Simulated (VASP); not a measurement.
# CsCaN3O6 (R3) in VASP: single point with PBEsol

Aim: the single point of CsCaN3O6 with PBEsol.

Everything below comes from runs of VASP 6.6.1. Logs are shortened: lines on timing, memory, paths and dates and some standing lists are left out, and cuts for length are marked.

### Step 1. Starting point

Symmetry: R3, No. 146, trigonal system. The conventional cell has a = 7.911 Å, b = 7.911 Å, c = 9.754 Å, α = 90.00°, β = 90.00°, γ = 120.00°. Cs (site symmetry 3) has 12 O at 3.22 to 3.43 Å as nearest neighbours. Ca (site symmetry 3) is surrounded by 6 O at 2.54 to 2.61 Å and 3 N at 2.62 Å. Around N (site symmetry 1) lie 2 O at 1.27 Å. O (site symmetry 1) is surrounded by 1 N at 1.27 Å. O (site symmetry 1) has 1 N at 1.27 Å as nearest neighbours.

The cell comes from a database or a generator and needn't be the stable form of this composition.

### Step 2. Single point, PBEsol

File INCAR:

```
PREC = Accurate
ENCUT = 520
EDIFF = 1E-6
ISMEAR = 0
SIGMA = 0.01
LREAL = False
LASPH = True
NELM = 80
ALGO = Normal
ISIF = 2
LWAVE = False
LCHARG = False
GGA = PS
NBANDS = 46
```

File KPOINTS:

```
regular mesh
0
Gamma
  3 3 3
```

File POSCAR:

```
CsCaN3O6
1.0
    3.9556890000      2.2838180000      3.2514080000
   -3.9556890000      2.2838180000      3.2514080000
    0.0000000000     -4.5676360000      3.2514080000
Cs Ca N O
1 1 3 6
Direct
    0.9998430000      0.9998430000      0.9998430000
    0.4675680000      0.4675680000      0.4675680000
    0.5169880000      0.4897340000      0.9306820000
    0.4897340000      0.9306820000      0.5169880000
    0.9306820000      0.5169880000      0.4897340000
    0.0552410000      0.5194770000      0.6780470000
    0.6780470000      0.0552410000      0.5194770000
    0.2958010000      0.0499170000      0.5082640000
    0.0499170000      0.5082640000      0.2958010000
    0.5194770000      0.6780470000      0.0552410000
    0.5082640000      0.2958010000      0.0499170000
```

Potentials or basis: VASP PAW PBE potentials, release 64 (Cs_sv, Ca_sv, N, O).

Command:

```bash
cat potpaw_PBE.64/Cs_sv/POTCAR potpaw_PBE.64/Ca_sv/POTCAR potpaw_PBE.64/N/POTCAR potpaw_PBE.64/O/POTCAR > POTCAR
mpirun -np 1 vasp_std > vasp.out
```

OUTCAR:

```text
PREC = Accurate
   ENCUT = 520
   EDIFF = 1E-6
   ISMEAR = 0
   LREAL = False
   LASPH = True
   NELM = 80
   ISIF = 2
   GGA = PS

 ion  position               nearest neighbor table
   1  1.000  1.000  1.000-
   2  0.468  0.468  0.468-  11 2.54   8 2.54   9 2.54
   3  0.517  0.490  0.931-  10 1.27  11 1.27
   4  0.490  0.931  0.517-   7 1.27   8 1.27
   5  0.931  0.517  0.490-   6 1.27   9 1.27
   6  0.055  0.519  0.678-   5 1.27
   7  0.678  0.055  0.519-   4 1.27
   8  0.296  0.050  0.508-   4 1.27   2 2.54
   9  0.050  0.508  0.296-   5 1.27   2 2.54
  10  0.519  0.678  0.055-   3 1.27
  11  0.508  0.296  0.050-   3 1.27   2 2.54

  LATTYP: Found a trigonal (rhomboedric) cell.
 ALAT       =     5.6066883366
 COS(alpha) =     0.0044537420

  Lattice vectors:

 A1 = (   3.9556890000,   2.2838180000,   3.2514080000)
 A2 = (  -3.9556890000,   2.2838180000,   3.2514080000)
 A3 = (   0.0000000000,  -4.5676360000,   3.2514080000)

Analysis of symmetry for initial positions (statically):
=====================================================================
 Subroutine PRICEL returns:
 Original cell was already a primitive cell.

 Routine SETGRP: Setting up the symmetry group for a
 trigonal (rhombohedral) supercell.

 Subroutine GETGRP returns: Found  3 space group operations
 (whereof  3 operations were pure point group operations)
 out of a pool of 12 trial point group operations.

The static configuration has the point symmetry C_3 .

Analysis of symmetry for dynamics (positions and initial velocities):
=====================================================================
 Subroutine PRICEL returns:
 Original cell was already a primitive cell.

 Routine SETGRP: Setting up the symmetry group for a
 trigonal (rhombohedral) supercell.

 Subroutine GETGRP returns: Found  3 space group operations
 (whereof  3 operations were pure point group operations)
 out of a pool of 12 trial point group operations.

The dynamic configuration has the point symmetry C_3 .

 Subroutine INISYM returns: Found  3 space group operations
 (whereof  3 operations are pure point group operations),
 and found     1 'primitive' translations

----------------------------------------------------------------------------------------

                                     Primitive cell

  volume of cell :     176.2408

  direct lattice vectors                    reciprocal lattice vectors
     3.955689000  2.283818000  3.251408000     0.126400230  0.072977210  0.102519688
    -3.955689000  2.283818000  3.251408000    -0.126400230  0.072977210  0.102519688
     0.000000000 -4.567636000  3.251408000     0.000000000 -0.145954421  0.102519688

  length of vectors
     5.606688337  5.606688337  5.606688203     0.178361929  0.178361929  0.178361934

  position of ions in fractional coordinates (direct lattice)
     0.999843000  0.999843000  0.999843000
     0.467568000  0.467568000  0.467568000
     0.516988000  0.489734000  0.930682000
     0.489734000  0.930682000  0.516988000
     0.930682000  0.516988000  0.489734000
     0.055241000  0.519477000  0.678047000
     0.678047000  0.055241000  0.519477000
     0.295801000  0.049917000  0.508264000
     0.049917000  0.508264000  0.295801000
     0.519477000  0.678047000  0.055241000
     0.508264000  0.295801000  0.049917000

  ion indices of the primitive-cell ions
   primitive index   ion index
                 1           1
                 2           2
                 3           3
                 4           4
                 5           5
                 6           6
                 7           7
                 8           8
                 9           9
                10          10
                11          11

----------------------------------------------------------------------------------------

 KPOINTS: regular mesh

Automatic generation of k-mesh.
 Grid dimensions read from file:
 generate k-points for:    3    3    3

 Generating k-lattice:

  Cartesian coordinates                     Fractional coordinates (reciprocal lattice)
     0.042133410  0.024325737  0.034173229     0.333333333  0.000000000  0.000000000
    -0.042133410  0.024325737  0.034173229     0.000000000  0.333333333  0.000000000
     0.000000000 -0.048651474  0.034173229     0.000000000  0.000000000  0.333333333

  Length of vectors
     0.059453976  0.059453976  0.059453978

  Shift w.r.t. Gamma in fractional coordinates (k-lattice)
     0.000000000  0.000000000  0.000000000

 Subroutine IBZKPT returns following result:
 ===========================================

 Found      6 irreducible k-points:

 Following reciprocal coordinates:
            Coordinates               Weight
  0.000000  0.000000  0.000000      1.000000
  0.333333  0.000000  0.000000      6.000000
  0.333333  0.333333  0.000000      6.000000
 -0.333333  0.333333  0.000000      6.000000
  0.333333  0.333333  0.333333      2.000000
 -0.333333  0.333333  0.333333      6.000000
   k-points           NKPTS =      6   k-points in BZ     NKDIM =      6   number of bands    NBANDS=     46
   number of dos      NEDOS =    301   number of ions     NIONS =     11
   total plane-waves  NPLWV =  74088
   dimension x,y,z NGX =    42 NGY =   42 NGZ =   42
   dimension x,y,z NGXF=    84 NGYF=   84 NGZF=   84
   ions per type =               1   1   3   6
   NGX,Y,Z   is equivalent  to a cutoff of  12.45, 12.45, 12.45 a.u.
   NGXF,Y,Z  is equivalent  to a cutoff of  24.91, 24.91, 24.91 a.u.
 SYSTEM =  unknown system
   PREC   = accura    normal or accurate (medium, high low for compatibility)
   ISTART =      0    job   : 0-new  1-cont  2-samecut
   ICHARG =      2    charge: 1-file 2-atom 10-const
   ISPIN  =      1    spin polarized calculation?
   LNONCOLLINEAR =      F non collinear calculations
   LSORBIT =      F    spin-orbit coupling
   LASPH  =      T    aspherical Exc in radial PAW
   ENCUT  =  520.0 eV  38.22 Ry    6.18 a.u.  10.42 10.42 10.42*2*pi/ulx,y,z
   NELM   =     80;   NELMIN=  2; NELMDL= -5     # of ELM steps
   EDIFF  = 0.1E-05   stopping-criterion for ELM
   LREAL  =      F    real-space projection
   EDIFFG = 0.1E-04   stopping-criterion for IOM
   NSW    =      0    number of steps for IOM
   IBRION =     -1    ionic relax: 0-MD 1-quasi-New 2-CG
   NFREE  =      0    steps in history (QN), initial steepest desc. (CG)
   ISIF   =      2    stress and relaxation
   ISYM   =      2    0-nonsym 1-usesym 2-fastsym
   POTIM  = 0.5000    time-step for ionic-motion
   TEBEG  =    0.0;   TEEND  =   0.0 temperature during run
   PSTRESS=    0.0 pullay stress
   NELECT =      70.0000    total number of electrons
   NUPDOWN=      -1.0000    fix difference up-down
   EMIN   =  10.00;   EMAX   =-10.00  energy-range for DOS
   EFERMI =   0.00;   METHOD = LEGACY
   ISMEAR =     0;   SIGMA  =   0.01  broadening in eV -4-tet -1-fermi 0-gaus
   EFERMI_NEDOS =   21; number of points for ismear=-14 and -15
   IALGO  =     38    algorithm
   IMIX   =      4    mixing-type and parameters
     AMIX     =   0.40;   BMIX     =  1.00
     AMIX_MAG =   1.60;   BMIX_MAG =  1.00
  volume/ion in A,a.u.               =      16.02       108.12
  Fermi-wavevector in a.u.,A,eV,Ry     =   1.203387  2.274072 19.703152  1.448141
  Thomas-Fermi vector in A             =   2.339142
   LORBIT       =      0    0 simple, 1 ext, 2 COOP (PROOUT), +10 PAW based schemes
   GGA     = PS    functional components
   LHFCALC =     F    Hartree Fock is set to
   AEXX    =    0.0000 exact exchange contribution
   IVDW    =     0    specifies the selected vdW correction
   LEPSILON=     F    determine dielectric tensor
   LRPA    =     F    only Hartree local field effects (RPA)
 non-spin polarized calculation
 Gauss-broadening in eV      SIGMA  =   0.01
  energy-cutoff  :      520.00
  volume of cell :      176.24
 maximum number of plane-waves:      4749
 NGX is ok and might be reduce to    42
   NGX = 21   NGY = 21   NGZ = 21

 number of electron      69.9999995 magnetization

 Free energy of the ion-electron system (eV)
  ---------------------------------------------------
  ext. energy  EPLUGINS =         0.00000000
  ---------------------------------------------------
  free energy    TOTEN  =       -72.04294411 eV

  energy without entropy =      -72.04294411  energy(sigma->0) =      -72.04294411

 E-fermi :   0.0516     XC(G=0):  -8.9098

 val. band max:       -0.0294268543   @ k =   0.3333   0.3333   0.3333
 cond. band min:       2.6226643119   @ k =   0.3333   0.0000   0.0000
 fundamental gap:      2.6520911662
 Fermi energy:         0.0516004803

 k-point     1 :       0.0000    0.0000    0.0000
  band No.  band energies     occupation
      1     -38.4355      2.00000
      2     -23.9503      2.00000
      3     -23.8600      2.00000
      4     -23.8600      2.00000
      5     -19.6713      2.00000
      6     -19.6513      2.00000
[... 38 lines left out ...]
     45       7.3786      0.00000
     46       7.3786      0.00000

 k-point     2 :       0.3333    0.0000    0.0000
  band No.  band energies     occupation
      1     -38.4353      2.00000
      2     -23.9344      2.00000
      3     -23.8905      2.00000
      4     -23.8588      2.00000
      5     -19.6664      2.00000
      6     -19.6432      2.00000
[... 38 lines left out ...]
     45       7.5144      0.00000
     46       7.7960      0.00000

 k-point     3 :       0.3333    0.3333    0.0000
  band No.  band energies     occupation
      1     -38.4352      2.00000
      2     -23.9230      2.00000
      3     -23.8987      2.00000
      4     -23.8748      2.00000
      5     -19.6537      2.00000
      6     -19.6199      2.00000
[... 38 lines left out ...]
     45       7.7441      0.00000
     46       8.0886      0.00000

 k-point     4 :      -0.3333    0.3333    0.0000
  band No.  band energies     occupation
      1     -38.4352      2.00000
      2     -23.9251      2.00000
      3     -23.8958      2.00000
      4     -23.8756      2.00000
      5     -19.6521      2.00000
      6     -19.6202      2.00000
[... 38 lines left out ...]
     45       7.8562      0.00000
     46       8.0536      0.00000

 k-point     5 :       0.3333    0.3333    0.3333
  band No.  band energies     occupation
      1     -38.4351      2.00000
      2     -23.9150      2.00000
      3     -23.8986      2.00000
      4     -23.8958      2.00000
      5     -19.6454      2.00000
      6     -19.5947      2.00000
[... 38 lines left out ...]
     45       7.6975      0.00000
     46       7.8289      0.00000

 k-point     6 :      -0.3333    0.3333    0.3333
  band No.  band energies     occupation
      1     -38.4351      2.00000
      2     -23.9189      2.00000
      3     -23.8972      2.00000
      4     -23.8933      2.00000
      5     -19.6354      2.00000
      6     -19.5929      2.00000
[... 38 lines left out ...]
     45       7.7448      0.00000
     46       7.8522      0.00000

------------------------ aborting loop because EDIFF is reached ----------------------------------------

  FORCE on cell =-STRESS in cart. coord.  units (eV):
  Direction    XX          YY          ZZ          XY          YZ          ZX
  --------------------------------------------------------------------------------------
  -------------------------------------------------------------------------------------
  Total       -2.5313466     -2.5313464     -2.6532939     -0.0000002      0.0000000      0.0000000
  in kB      -23.0120788    -23.0120766    -24.1206823     -0.0000015      0.0000000      0.0000000
  external PRESSURE =     -23.3816126 kB  Pullay stress =       0.0000000 kB

 VOLUME and BASIS-vectors are now :
 -----------------------------------------------------------------------------
  energy-cutoff  :      520.00
  volume of cell :      176.24
      direct lattice vectors                 reciprocal lattice vectors
     3.955689000  2.283818000  3.251408000     0.126400230  0.072977210  0.102519688
    -3.955689000  2.283818000  3.251408000    -0.126400230  0.072977210  0.102519688
     0.000000000 -4.567636000  3.251408000     0.000000000 -0.145954421  0.102519688

 POSITION                                       TOTAL-FORCE (eV/Angst)
 -----------------------------------------------------------------------------------
      0.00000      0.00000      9.75269        -0.000000      0.000000     -0.016526
      0.00000      0.00000      4.56076        -0.000000      0.000000     -0.039139
      0.10781     -1.95185      6.29929        -0.010056     -0.333637      0.202500
     -1.74425      0.88256      6.29929        -0.283910      0.175527      0.202500
      1.63644      1.06929      6.29929         0.293966      0.158110      0.202500
     -1.83637     -1.78452      4.07325        -0.122623      0.258048     -0.333046
      2.46363     -0.69809      4.07325        -0.162165     -0.235219     -0.333046
      0.97264     -1.53201      2.77664         0.369302      0.082249      0.149101
     -1.81308     -0.07633      2.77664        -0.113422     -0.360950      0.149101
     -0.62725      2.48261      4.07325         0.284788     -0.022830     -0.333046
      0.84044      1.60834      2.77664        -0.255881      0.278701      0.149101
 -----------------------------------------------------------------------------------
    total drift:                                0.000004      0.000008     -0.001189

  FREE ENERGIE OF THE ION-ELECTRON SYSTEM (eV)
  ---------------------------------------------------
  free  energy   TOTEN  =       -72.0429441098 eV

  energy  without entropy=      -72.0429441098  energy(sigma->0) =      -72.04294411
```

Run time: 2.4 min. Hardware: 1 thread of AMD EPYC 7R13, shared host; peak memory 0.24 GiB.

What came out:

| Property | Result |
| --- | --- |
| Free energy | -72.0429 eV |
| Pressure | -2.3 GPa |
| Largest force | 0.439 eV/Å |
| Band gap on the k mesh | 2.65 eV, indirect (least direct gap 2.72 eV) |

Forces on the atoms (eV/Å):
```
Cs   0.000  0.000 -0.017
Ca   0.000  0.000 -0.039
N   -0.010 -0.334  0.203
N   -0.284  0.176  0.203
N    0.294  0.158  0.203
O   -0.123  0.258 -0.333
O   -0.162 -0.235 -0.333
O    0.369  0.082  0.149
O   -0.113 -0.361  0.149
O    0.285 -0.023 -0.333
O   -0.256  0.279  0.149
```

Caveat: the PAW data sets were made with another functional, which shifts forces and pressure a little; spin-orbit coupling is left out, which moves the levels of the heavy elements; an odd mesh through Γ misses points on the zone boundary, where band edges often lie.
